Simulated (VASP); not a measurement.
# InBi (F-43m) in VASP: a series of runs

InBi is run at these levels: r2SCAN; tasks: single point.

Everything below comes from runs of VASP 6.6.1. Logs are shortened: lines on timing, memory, paths and dates and some standing lists are left out, and cuts for length are marked.

## 1. The cell of the first run

Symmetry: F-43m, No. 216, cubic system. The conventional cell has a = 6.824 Å, b = 6.824 Å, c = 6.824 Å, α = 90.00°, β = 90.00°, γ = 90.00°. Within 3.9 Å of In (site symmetry -43m) lie 4 Bi at 2.95 Å. Bi (site symmetry -43m) has 4 In at 2.95 Å within 3.9 Å.

## 2. Single point, r2SCAN (39.72 Å³/atom)

File POSCAR:

```
InBi
1.0
    0.0000000000      3.4118315446      3.4118315446
    3.4118315446      0.0000000000      3.4118315446
    3.4118315446      3.4118315446      0.0000000000
In Bi
1 1
Direct
    0.0000000000      0.0000000000      0.0000000000
    0.2500000000      0.2500000000      0.2500000000
```

File INCAR.step1:

```
PREC = Accurate
ENCUT = 520
ISMEAR = 0
SIGMA = 0.1
LREAL = False
LASPH = True
NELM = 100
NBANDS = 21
GGA = PE
ALGO = Normal
EDIFF = 1E-4
LWAVE = True
LCHARG = False
```

File INCAR.step2:

```
PREC = Accurate
ENCUT = 520
EDIFF = 1E-6
ISMEAR = 0
SIGMA = 0.1
LREAL = False
LASPH = True
NELM = 100
ALGO = Normal
ISIF = 2
LWAVE = False
LCHARG = True
METAGGA = R2SCAN
LMIXTAU = True
LELF = True
LVHAR = True
NBANDS = 21
ISTART = 1
```

File KPOINTS:

```
Automatic mesh
0
Gamma
  12 12 12
```

Potentials or basis: VASP PAW PBE potentials, release 64 (In_d, Bi_d).

Launch:

```console
$ cat potpaw_PBE.64/In_d/POTCAR potpaw_PBE.64/Bi_d/POTCAR > POTCAR
$ cp INCAR.step1 INCAR
$ mpirun -np 1 vasp_std > vasp.out
$ cp INCAR.step2 INCAR
$ mpirun -np 1 vasp_std > vasp.out
```

OUTCAR:

```text
PREC = Accurate
   ENCUT = 520
   EDIFF = 1E-6
   ISMEAR = 0
   LREAL = False
   LASPH = True
   NELM = 100
   ISIF = 2
   METAGGA = R2SCAN
   ISTART = 1

 ion  position               nearest neighbor table
   1  0.000  0.000  0.000-   2 2.95   2 2.95   2 2.95   2 2.95
   2  0.250  0.250  0.250-   1 2.95   1 2.95   1 2.95   1 2.95

  LATTYP: Found a face centered cubic cell.
 ALAT       =     6.8236630892

  Lattice vectors:

 A1 = (   0.0000000000,   3.4118315446,   3.4118315446)
 A2 = (   3.4118315446,   0.0000000000,   3.4118315446)
 A3 = (   3.4118315446,   3.4118315446,   0.0000000000)

Analysis of symmetry for initial positions (statically):
=====================================================================
 Subroutine PRICEL returns:
 Original cell was already a primitive cell.

 Routine SETGRP: Setting up the symmetry group for a
 face centered cubic supercell.

 Subroutine GETGRP returns: Found 24 space group operations
 (whereof 24 operations were pure point group operations)
 out of a pool of 48 trial point group operations.

The static configuration has the point symmetry T_d .

Analysis of symmetry for dynamics (positions and initial velocities):
=====================================================================
 Subroutine PRICEL returns:
 Original cell was already a primitive cell.

 Routine SETGRP: Setting up the symmetry group for a
 face centered cubic supercell.

 Subroutine GETGRP returns: Found 24 space group operations
 (whereof 24 operations were pure point group operations)
 out of a pool of 48 trial point group operations.

The dynamic configuration has the point symmetry T_d .

 Subroutine INISYM returns: Found 24 space group operations
 (whereof 24 operations are pure point group operations),
 and found     1 'primitive' translations

----------------------------------------------------------------------------------------

                                     Primitive cell

  volume of cell :      79.4315

  direct lattice vectors                    reciprocal lattice vectors
     0.000000000  3.411831545  3.411831545    -0.146548853  0.146548853  0.146548853
     3.411831545  0.000000000  3.411831545     0.146548853 -0.146548853  0.146548853
     3.411831545  3.411831545  0.000000000     0.146548853  0.146548853 -0.146548853

  length of vectors
     4.825058443  4.825058443  4.825058443     0.253830059  0.253830059  0.253830059

  position of ions in fractional coordinates (direct lattice)
     0.000000000  0.000000000  0.000000000
     0.250000000  0.250000000  0.250000000

  ion indices of the primitive-cell ions
   primitive index   ion index
                 1           1
                 2           2

----------------------------------------------------------------------------------------

 KPOINTS: Automatic mesh

Automatic generation of k-mesh.
 Grid dimensions read from file:
 generate k-points for:   12   12   12

 Generating k-lattice:

  Cartesian coordinates                     Fractional coordinates (reciprocal lattice)
    -0.012212404  0.012212404  0.012212404     0.083333333  0.000000000  0.000000000
     0.012212404 -0.012212404  0.012212404     0.000000000  0.083333333  0.000000000
     0.012212404  0.012212404 -0.012212404     0.000000000  0.000000000  0.083333333

  Length of vectors
     0.021152505  0.021152505  0.021152505

  Shift w.r.t. Gamma in fractional coordinates (k-lattice)
     0.000000000  0.000000000  0.000000000

 Subroutine IBZKPT returns following result:
 ===========================================

 Found     72 irreducible k-points:

 Following reciprocal coordinates:
            Coordinates               Weight
  0.000000  0.000000  0.000000      1.000000
  0.083333  0.000000  0.000000      8.000000
  0.166667  0.000000  0.000000      8.000000
  0.250000  0.000000  0.000000      8.000000
  0.333333  0.000000  0.000000      8.000000
  0.416667  0.000000  0.000000      8.000000
[... 16 lines left out ...]
  0.500000  0.166667  0.000000     24.000000
 -0.416667  0.166667  0.000000     24.000000
 [... further k-points ...]
   k-points           NKPTS =     72   k-points in BZ     NKDIM =     72   number of bands    NBANDS=     21
   number of dos      NEDOS =    301   number of ions     NIONS =      2
   total plane-waves  NPLWV =  46656
   dimension x,y,z NGX =    36 NGY =   36 NGZ =   36
   dimension x,y,z NGXF=    72 NGYF=   72 NGZF=   72
   ions per type =               1   1
   NGX,Y,Z   is equivalent  to a cutoff of  12.40, 12.40, 12.40 a.u.
   NGXF,Y,Z  is equivalent  to a cutoff of  24.81, 24.81, 24.81 a.u.
 SYSTEM =  unknown system
   PREC   = accura    normal or accurate (medium, high low for compatibility)
   ISTART =      1    job   : 0-new  1-cont  2-samecut
   ICHARG =      0    charge: 1-file 2-atom 10-const
   ISPIN  =      1    spin polarized calculation?
   LNONCOLLINEAR =      F non collinear calculations
   LSORBIT =      F    spin-orbit coupling
   LASPH  =      T    aspherical Exc in radial PAW
   ENCUT  =  520.0 eV  38.22 Ry    6.18 a.u.   8.97  8.97  8.97*2*pi/ulx,y,z
   NELM   =    100;   NELMIN=  2; NELMDL=  0     # of ELM steps
   EDIFF  = 0.1E-05   stopping-criterion for ELM
   LREAL  =      F    real-space projection
   EDIFFG = 0.1E-04   stopping-criterion for IOM
   NSW    =      0    number of steps for IOM
   IBRION =     -1    ionic relax: 0-MD 1-quasi-New 2-CG
   NFREE  =      0    steps in history (QN), initial steepest desc. (CG)
   ISIF   =      2    stress and relaxation
   ISYM   =      2    0-nonsym 1-usesym 2-fastsym
   POTIM  = 0.5000    time-step for ionic-motion
   TEBEG  =    0.0;   TEEND  =   0.0 temperature during run
   PSTRESS=    0.0 pullay stress
   NELECT =      28.0000    total number of electrons
   NUPDOWN=      -1.0000    fix difference up-down
   EMIN   =  10.00;   EMAX   =-10.00  energy-range for DOS
   EFERMI =   0.00;   METHOD = LEGACY
   ISMEAR =     0;   SIGMA  =   0.10  broadening in eV -4-tet -1-fermi 0-gaus
   EFERMI_NEDOS =   21; number of points for ismear=-14 and -15
   IALGO  =     38    algorithm
   IMIX   =      4    mixing-type and parameters
     AMIX     =   0.40;   BMIX     =  1.00
     AMIX_MAG =   1.60;   BMIX_MAG =  1.00
  volume/ion in A,a.u.               =      39.72       268.02
  Fermi-wavevector in a.u.,A,eV,Ry     =   1.156458  2.185389 18.196371  1.337396
  Thomas-Fermi vector in A             =   2.293078
   LORBIT       =      0    0 simple, 1 ext, 2 COOP (PROOUT), +10 PAW based schemes
   METAGGA = R2SCAN    functional components
   LHFCALC =     F    Hartree Fock is set to
   AEXX    =    0.0000 exact exchange contribution
   IVDW    =     0    specifies the selected vdW correction
   LEPSILON=     F    determine dielectric tensor
   LRPA    =     F    only Hartree local field effects (RPA)
 non-spin polarized calculation
 Gauss-broadening in eV      SIGMA  =   0.10
  energy-cutoff  :      520.00
  volume of cell :       79.43
 maximum number of plane-waves:      2163
   NGX = 17   NGY = 17   NGZ = 17

 number of electron      27.9999985 magnetization

 Free energy of the ion-electron system (eV)
  ---------------------------------------------------
  ext. energy  EPLUGINS =         0.00000000
  ---------------------------------------------------
  free energy    TOTEN  =       -81.24263450 eV

  energy without entropy =      -81.24187609  energy(sigma->0) =      -81.24225529

 E-fermi :   4.0927     XC(G=0):  -8.9859

 val. band max:        4.0909447126   @ k =   0.0000   0.0000   0.0000
 cond. band min:       4.1181915352   @ k =   0.5000   0.0000   0.0000
 fundamental gap:      0.0272468227
 Fermi energy:         4.0927030561

 k-point     1 :       0.0000    0.0000    0.0000
  band No.  band energies     occupation
      1     -18.9000      2.00000
      2     -18.9000      2.00000
      3     -18.9000      2.00000
      4     -18.8704      2.00000
      5     -18.8704      2.00000
      6     -11.0213      2.00000
[... 13 lines left out ...]
     20      12.7889      0.00000
     21      12.7889      0.00000

 k-point     2 :       0.0833    0.0000    0.0000
  band No.  band energies     occupation
      1     -18.9000      2.00000
      2     -18.8999      2.00000
      3     -18.8999      2.00000
      4     -18.8703      2.00000
      5     -18.8703      2.00000
      6     -11.0256      2.00000
[... 13 lines left out ...]
     20      12.1340      0.00000
     21      12.1340      0.00000

 k-point     3 :       0.1667    0.0000    0.0000
  band No.  band energies     occupation
      1     -18.9000      2.00000
      2     -18.8995      2.00000
      3     -18.8995      2.00000
      4     -18.8700      2.00000
      5     -18.8700      2.00000
      6     -11.0369      2.00000
[... 13 lines left out ...]
     20      11.7093      0.00000
     21      11.7093      0.00000

 k-point     4 :       0.2500    0.0000    0.0000
  band No.  band energies     occupation
      1     -18.8999      2.00000
      2     -18.8989      2.00000
      3     -18.8989      2.00000
      4     -18.8696      2.00000
      5     -18.8696      2.00000
      6     -11.0521      2.00000
[... 13 lines left out ...]
     20      11.6640      0.00000
     21      11.6640      0.00000

 k-point     5 :       0.3333    0.0000    0.0000
  band No.  band energies     occupation
      1     -18.8999      2.00000
      2     -18.8983      2.00000
      3     -18.8983      2.00000
      4     -18.8691      2.00000
      5     -18.8691      2.00000
      6     -11.0668      2.00000
[... 13 lines left out ...]
     20      12.0473      0.00000
     21      12.0473      0.00000
[... 382 lines left out ...]
     20      12.2738      0.00000
     21      13.0215      0.00000

 k-point    22 :       0.4167    0.1667    0.0000
  band No.  band energies     occupation
      1     -18.9006      2.00000
      2     -18.8977      2.00000
      3     -18.8971      2.00000
      4     -18.8699      2.00000
      5     -18.8678      2.00000
      6     -11.0822      2.00000
[... 13 lines left out ...]
     20      12.6269      0.00000
     21      13.4665      0.00000

 k-point    23 :       0.5000    0.1667    0.0000
  band No.  band energies     occupation
      1     -18.9000      2.00000
      2     -18.8978      2.00000
      3     -18.8970      2.00000
      4     -18.8694      2.00000
      5     -18.8678      2.00000
      6     -11.0886      2.00000
[... 13 lines left out ...]
     20      12.7819      0.00000
     21      13.4181      0.00000

 k-point    24 :      -0.4167    0.1667    0.0000
  band No.  band energies     occupation
      1     -18.8995      2.00000
      2     -18.8980      2.00000
      3     -18.8972      2.00000
      4     -18.8690      2.00000
      5     -18.8682      2.00000
      6     -11.0889      2.00000
[... 13 lines left out ...]
     20      12.3840      0.00000
     21      12.4988      0.00000

 [... further k-points ...]

------------------------ aborting loop because EDIFF is reached ----------------------------------------

  FORCE on cell =-STRESS in cart. coord.  units (eV):
  Direction    XX          YY          ZZ          XY          YZ          ZX
  --------------------------------------------------------------------------------------
  -------------------------------------------------------------------------------------
  Total       -0.5108797     -0.5108797     -0.5108797      0.0000000      0.0000000     -0.0000000
  in kB      -10.3047268    -10.3047268    -10.3047268      0.0000000      0.0000000     -0.0000000
  external PRESSURE =     -10.3047268 kB  Pullay stress =       0.0000000 kB

 VOLUME and BASIS-vectors are now :
 -----------------------------------------------------------------------------
  energy-cutoff  :      520.00
  volume of cell :       79.43
      direct lattice vectors                 reciprocal lattice vectors
     0.000000000  3.411831545  3.411831545    -0.146548853  0.146548853  0.146548853
     3.411831545  0.000000000  3.411831545     0.146548853 -0.146548853  0.146548853
     3.411831545  3.411831545  0.000000000     0.146548853  0.146548853 -0.146548853

 POSITION                                       TOTAL-FORCE (eV/Angst)
 -----------------------------------------------------------------------------------
      0.00000      0.00000      0.00000         0.000000      0.000000      0.000000
      1.70592      1.70592      1.70592        -0.000000     -0.000000     -0.000000
 -----------------------------------------------------------------------------------
    total drift:                               -0.000001     -0.000001     -0.000001

  FREE ENERGIE OF THE ION-ELECTRON SYSTEM (eV)
  ---------------------------------------------------
  free  energy   TOTEN  =       -81.2426345040 eV

  energy  without entropy=      -81.2418760857  energy(sigma->0) =      -81.24225529
```

It took 10 min on 1 thread of Intel Xeon 8259CL, shared host; peak memory 0.3 GiB.

Results:

```yaml
Free_energy: -81.2426 eV
Pressure: -1.0 GPa
Band_gap_on_the_k_mesh: zero (filled and empty bands touch)
```

Caveat: the PAW data sets were made with another functional, which shifts forces and pressure a little; spin-orbit coupling is left out, which moves the levels of the heavy elements.

## 3. Single point, r2SCAN (40.87 Å³/atom)

This run uses another cell than the first one, of 40.87 Å³/atom.

File POSCAR:

```
InBi
1.0
    0.0000000000      3.4446396298      3.4446396298
    3.4446396298      0.0000000000      3.4446396298
    3.4446396298      3.4446396298      0.0000000000
In Bi
1 1
Direct
    0.0000000000      0.0000000000      0.0000000000
    0.2500000000      0.2500000000      0.2500000000
```

File INCAR.step1:

```
SYSTEM = InBi
PREC = Accurate
ENCUT = 520
ISMEAR = 0
SIGMA = 0.1
LREAL = .False.
LASPH = .True.
NELM = 80
NBANDS = 21
GGA = PE
ALGO = Normal
EDIFF = 1E-4
LWAVE = .True.
LCHARG = .False.
```

File INCAR.step2:

```
SYSTEM = InBi
PREC = Accurate
ENCUT = 520
EDIFF = 1E-7
ISMEAR = 0
SIGMA = 0.1
LREAL = .False.
LASPH = .True.
NELM = 80
ALGO = Normal
ISIF = 2
LWAVE = .False.
LCHARG = .False.
METAGGA = R2SCAN
LMIXTAU = .True.
NBANDS = 21
ISTART = 1
```

File KPOINTS:

```
regular mesh
0
Gamma
  12 12 12
  0 0 0
```

Potentials or basis: VASP PAW PBE potentials, release 64 (In_d, Bi_d).

Launch:

```console
$ cat potpaw_PBE.64/In_d/POTCAR potpaw_PBE.64/Bi_d/POTCAR > POTCAR
$ cp INCAR.step1 INCAR
$ mpirun -np 1 vasp_std > vasp.out
$ cp INCAR.step2 INCAR
$ mpirun -np 1 vasp_std > vasp.out
```

It took 10 min on 1 thread of Intel Xeon 8259CL, shared host; peak memory 0.3 GiB.

It converged, with:

* Free energy: -81.2225 eV
* Pressure: -1.9 GPa
* Band gap on the k mesh: zero (filled and empty bands touch)

Levels at points of the mesh, in eV from the Fermi level:
| k point | band 12 | band 13 | band 14 | band 15 | band 16 | band 17 |
| --- | --- | --- | --- | --- | --- | --- |
| (0.00, 0.00, 0.00) | -1.86 | 0.01 | 0.01 | 0.01 | 3.09 | 3.09 |
| (0.50, 0.00, 0.00) | -5.39 | -0.89 | -0.89 | 0.01 | 3.97 | 3.97 |
| (0.50, 0.50, 0.00) | -5.65 | -1.99 | -1.99 | 1.43 | 1.47 | 7.69 |

Caveat: the PAW data sets were made with another functional, which shifts forces and pressure a little; spin-orbit coupling is left out, which moves the levels of the heavy elements.
